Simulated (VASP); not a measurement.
# MgCdS2 (P4/mmm) in VASP: single point with r2SCAN

Aim: the single point of MgCdS2 with r2SCAN.

Program: VASP 6.6.1. These are calculated values, not measurements. Logs are shortened: lines on timing, memory, paths and dates and some standing lists are left out, and cuts for length are marked.

### 1 The cell of the first run

It takes space group P4/mmm (No. 123, tetragonal). The conventional cell has a = 3.808 Å, b = 3.808 Å, c = 5.386 Å, α = 90.00°, β = 90.00°, γ = 90.00°. Within 3.6 Å of Mg (site symmetry 4/mmm) lie 6 S at 2.69 Å. Cd (site symmetry 4/mmm) has 6 S at 2.69 Å within 3.6 Å. S (site symmetry 4/mmm) has 4 Mg at 2.69 Å and 2 Cd at 2.69 Å within 3.6 Å. Within 3.6 Å of S (site symmetry 4/mmm) lie 4 Cd at 2.69 Å and 2 Mg at 2.69 Å.

### 2 Single point, r2SCAN

Contents of POSCAR:

```
MgCdS2
1.0
    7.6153520000      0.0000000000      0.0000000000
    0.0000000000      7.6153520000      0.0000000000
    0.0000000000      0.0000000000      5.3857040000
Mg Cd S
4 4 8
Direct
    0.2500000000      0.2500000000      0.5000000000
    0.2500000000      0.7500000000      0.5000000000
    0.7500000000      0.2500000000      0.5000000000
    0.7500000000      0.7500000000      0.5000000000
    0.0000000000      0.0000000000      0.0000000000
    0.0000000000      0.5000000000      0.0000000000
    0.5000000000      0.0000000000      0.0000000000
    0.5000000000      0.5000000000      0.0000000000
    0.0000000000      0.0000000000      0.5000000000
    0.2500000000      0.2500000000      0.0000000000
    0.0000000000      0.5000000000      0.5000000000
    0.2500000000      0.7500000000      0.0000000000
    0.5000000000      0.0000000000      0.5000000000
    0.7500000000      0.2500000000      0.0000000000
    0.5000000000      0.5000000000      0.5000000000
    0.7500000000      0.7500000000      0.0000000000
```

Contents of INCAR.step1:

```
  PREC = Accurate
  ENCUT = 660
  ISMEAR = 0
  SIGMA = 0.05
  LREAL = F
  LASPH = T
  NELM = 120
  NBANDS = 66
  GGA = PE
  ALGO = Normal
  EDIFF = 1E-5
  LWAVE = T
  LCHARG = F
  GGA_COMPAT = F
```

Contents of INCAR.step2:

```
  PREC = Accurate
  ENCUT = 660
  EDIFF = 1E-6
  ISMEAR = 0
  SIGMA = 0.05
  LREAL = F
  LASPH = T
  NELM = 120
  ALGO = Normal
  ISIF = 2
  LWAVE = F
  LCHARG = F
  METAGGA = R2SCAN
  LMIXTAU = T
  NBANDS = 66
  ISTART = 1
  GGA_COMPAT = F
```

Contents of KPOINTS:

```
Automatic mesh
0
Gamma
  1 1 1
```

Potentials or basis: VASP PAW PBE potentials, release 64 (Mg, Cd, S).

Command:

```sh
$ cat potpaw_PBE.64/Mg/POTCAR potpaw_PBE.64/Cd/POTCAR potpaw_PBE.64/S/POTCAR > POTCAR
$ cp INCAR.step1 INCAR
$ mpirun -np 1 vasp_gam > vasp.out
$ cp INCAR.step2 INCAR
$ mpirun -np 1 vasp_gam > vasp.out
```

OUTCAR:

```text
PREC = Accurate
   ENCUT = 660
   EDIFF = 1E-6
   ISMEAR = 0
   LREAL = F
   LASPH = T
   NELM = 120
   ISIF = 2
   METAGGA = R2SCAN
   ISTART = 1

 ion  position               nearest neighbor table
   1  0.250  0.250  0.500-   9 2.69  11 2.69  13 2.69  15 2.69  10 2.69  10 2.69
   2  0.250  0.750  0.500-   9 2.69  11 2.69  13 2.69  15 2.69  12 2.69  12 2.69
   3  0.750  0.250  0.500-   9 2.69  11 2.69  13 2.69  15 2.69  14 2.69  14 2.69
   4  0.750  0.750  0.500-   9 2.69  11 2.69  13 2.69  15 2.69  16 2.69  16 2.69
   5  0.000  0.000  0.000-  10 2.69  12 2.69  14 2.69  16 2.69   9 2.69   9 2.69
   6  0.000  0.500  0.000-  10 2.69  12 2.69  14 2.69  16 2.69  11 2.69  11 2.69
[... 8 lines left out ...]
  15  0.500  0.500  0.500-   1 2.69   2 2.69   3 2.69   4 2.69   8 2.69   8 2.69
  16  0.750  0.750  0.000-   5 2.69   6 2.69   7 2.69   8 2.69   4 2.69   4 2.69
[... 7 lines left out ...]
 A1 = (   7.6153520000,   0.0000000000,   0.0000000000)
 A2 = (   0.0000000000,   7.6153520000,   0.0000000000)
 A3 = (   0.0000000000,   0.0000000000,   5.3857040000)

Analysis of symmetry for initial positions (statically):
=====================================================================
 Subroutine PRICEL returns following result:

  LATTYP: Found a simple tetragonal cell.
 ALAT       =     3.8076760000
 C/A-ratio  =     1.4144333709

  Lattice vectors:

 A1 = (   3.8076760000,   0.0000000000,   0.0000000000)
 A2 = (   0.0000000000,   3.8076760000,   0.0000000000)
 A3 = (   0.0000000000,   0.0000000000,   5.3857040000)

   4 primitive cells build up your supercell.

 Routine SETGRP: Setting up the symmetry group for a
 simple tetragonal supercell.

 Subroutine GETGRP returns: Found 16 space group operations
 (whereof 16 operations were pure point group operations)
 out of a pool of 16 trial point group operations.

The static configuration has the point symmetry D_4h.

Analysis of symmetry for dynamics (positions and initial velocities):
=====================================================================
 Subroutine PRICEL returns following result:

  LATTYP: Found a simple tetragonal cell.
 ALAT       =     3.8076760000
 C/A-ratio  =     1.4144333709

  Lattice vectors:

 A1 = (   3.8076760000,   0.0000000000,   0.0000000000)
 A2 = (   0.0000000000,   3.8076760000,   0.0000000000)
 A3 = (   0.0000000000,   0.0000000000,   5.3857040000)

   4 primitive cells build up your supercell.
[... 91 lines left out ...]
   NSW    =      0    number of steps for IOM
   IBRION =     -1    ionic relax: 0-MD 1-quasi-New 2-CG
   NFREE  =      0    steps in history (QN), initial steepest desc. (CG)
   ISIF   =      2    stress and relaxation
   ISYM   =      2    0-nonsym 1-usesym 2-fastsym
   POTIM  = 0.5000    time-step for ionic-motion
   TEBEG  =    0.0;   TEEND  =   0.0 temperature during run
   PSTRESS=    0.0 pullay stress
   NELECT =     104.0000    total number of electrons
   NUPDOWN=      -1.0000    fix difference up-down
   EMIN   =  10.00;   EMAX   =-10.00  energy-range for DOS
   EFERMI =   0.00;   METHOD = LEGACY
   ISMEAR =     0;   SIGMA  =   0.05  broadening in eV -4-tet -1-fermi 0-gaus
   EFERMI_NEDOS =   21; number of points for ismear=-14 and -15
   IALGO  =     38    algorithm
   IMIX   =      4    mixing-type and parameters
     AMIX     =   0.40;   BMIX     =  1.00
     AMIX_MAG =   1.60;   BMIX_MAG =  1.00
  volume/ion in A,a.u.               =      19.52       131.73
  Fermi-wavevector in a.u.,A,eV,Ry     =   1.134693  2.144259 17.517892  1.287529
  Thomas-Fermi vector in A             =   2.271397
   LORBIT       =      0    0 simple, 1 ext, 2 COOP (PROOUT), +10 PAW based schemes
   METAGGA = R2SCAN    functional components
   LHFCALC =     F    Hartree Fock is set to
   AEXX    =    0.0000 exact exchange contribution
   IVDW    =     0    specifies the selected vdW correction
   LEPSILON=     F    determine dielectric tensor
   LRPA    =     F    only Hartree local field effects (RPA)
 non-spin polarized calculation
 Gauss-broadening in eV      SIGMA  =   0.05
  energy-cutoff  :      660.00
  volume of cell :      312.34
 maximum number of plane-waves:      6028
 NGX is ok and might be reduce to    64
   NGX = 31   NGY = 31   NGZ = 23

 number of electron     103.9999998 magnetization

 Free energy of the ion-electron system (eV)
  ---------------------------------------------------
  ext. energy  EPLUGINS =         0.00000000
  ---------------------------------------------------
  free energy    TOTEN  =      -176.11057149 eV

  energy without entropy =     -176.11057149  energy(sigma->0) =     -176.11057149

 E-fermi :   3.4291     XC(G=0): -10.3973

 val. band max:        3.1335758440   @ k =   0.0000   0.0000   0.0000
 cond. band min:       3.8514389298   @ k =   0.0000   0.0000   0.0000
 fundamental gap:      0.7178630859
 Fermi energy:         3.4290983336

 k-point     1 :       0.0000    0.0000    0.0000
  band No.  band energies     occupation
      1     -10.0962      2.00000
      2      -9.1551      2.00000
      3      -9.0207      2.00000
      4      -9.0207      2.00000
      5      -9.0167      2.00000
      6      -9.0167      2.00000
[... 56 lines left out ...]
     63       8.6317      0.00000
     64       9.7714      0.00000
 [bands above 64 left out]

------------------------ aborting loop because EDIFF is reached ----------------------------------------

  FORCE on cell =-STRESS in cart. coord.  units (eV):
  Direction    XX          YY          ZZ          XY          YZ          ZX
  --------------------------------------------------------------------------------------
  -------------------------------------------------------------------------------------
  Total       -1.9682403     -1.9682403     -7.3503559      0.0000000     -0.0000000      0.0000000
  in kB      -10.0963930    -10.0963930    -37.7047881      0.0000000     -0.0000000      0.0000000
  external PRESSURE =     -19.2991914 kB  Pullay stress =       0.0000000 kB

 VOLUME and BASIS-vectors are now :
 -----------------------------------------------------------------------------
  energy-cutoff  :      660.00
  volume of cell :      312.34
      direct lattice vectors                 reciprocal lattice vectors
     7.615352000  0.000000000  0.000000000     0.131313694  0.000000000  0.000000000
     0.000000000  7.615352000  0.000000000     0.000000000  0.131313694  0.000000000
     0.000000000  0.000000000  5.385704000     0.000000000  0.000000000  0.185676747

 POSITION                                       TOTAL-FORCE (eV/Angst)
 -----------------------------------------------------------------------------------
      1.90384      1.90384      2.69285         0.000000      0.000000      0.000000
      1.90384      5.71151      2.69285         0.000000      0.000000      0.000000
      5.71151      1.90384      2.69285         0.000000      0.000000      0.000000
      5.71151      5.71151      2.69285         0.000000      0.000000     -0.000000
      0.00000      0.00000      0.00000         0.000000     -0.000000     -0.000000
      0.00000      3.80768      0.00000         0.000000      0.000000      0.000000
[... 8 lines left out ...]
      3.80768      3.80768      2.69285        -0.000000     -0.000000     -0.000000
      5.71151      5.71151      0.00000         0.000000      0.000000      0.000000
 -----------------------------------------------------------------------------------
    total drift:                                0.000000      0.000000      0.000000

  FREE ENERGIE OF THE ION-ELECTRON SYSTEM (eV)
  ---------------------------------------------------
  free  energy   TOTEN  =      -176.1105714896 eV

  energy  without entropy=     -176.1105714896  energy(sigma->0) =     -176.11057149
```

OSZICAR.step1:

```text
N       E                     dE             d eps       ncg     rms          rms(c)
DAV:   1     0.113123177779E+04    0.11312E+04   -0.61083E+04   132   0.187E+03
DAV:   2     0.847625460668E+02   -0.10465E+04   -0.96699E+03   158   0.435E+02
DAV:   3    -0.512190995989E+02   -0.13598E+03   -0.12948E+03   166   0.134E+02
DAV:   4    -0.588250561599E+02   -0.76060E+01   -0.75857E+01   152   0.261E+01
DAV:   5    -0.589257679561E+02   -0.10071E+00   -0.10056E+00   144   0.357E+00    0.164E+01
DAV:   6    -0.534158592143E+02    0.55099E+01   -0.13153E+01   160   0.156E+01    0.146E+01
DAV:   7    -0.529791119172E+02    0.43675E+00   -0.30443E+00   144   0.525E+00    0.877E+00
DAV:   8    -0.529754038883E+02    0.37080E-02   -0.26493E-01   144   0.306E+00    0.883E-01
DAV:   9    -0.529699886216E+02    0.54153E-02   -0.56394E-02   144   0.132E+00    0.306E-01
DAV:  10    -0.529701921923E+02   -0.20357E-03   -0.58436E-03   152   0.311E-01    0.137E-01
DAV:  11    -0.529703260082E+02   -0.13382E-03   -0.23247E-04   144   0.670E-02    0.126E-01
DAV:  12    -0.529704804169E+02   -0.15441E-03   -0.19260E-04   152   0.574E-02    0.104E-01
DAV:  13    -0.529704663168E+02    0.14100E-04   -0.11314E-04   120   0.318E-02    0.172E-02
DAV:  14    -0.529704665126E+02   -0.19582E-06   -0.31085E-06    72   0.665E-03
   1 F= -.52970467E+02 E0= -.52968861E+02  d E =-.321064E-02
```

Wall time 2.1 min (1 thread of Intel Xeon Platinum 8559C (Emerald Rapids), shared host); peak memory 0.49 GiB.

Results:

```
Free energy : -176.1106 eV
Pressure    : -1.9 GPa
```

Caveat: the k points lie up to 1.17 Å⁻¹ apart; the PAW data sets were made with another functional, which shifts forces and pressure a little.
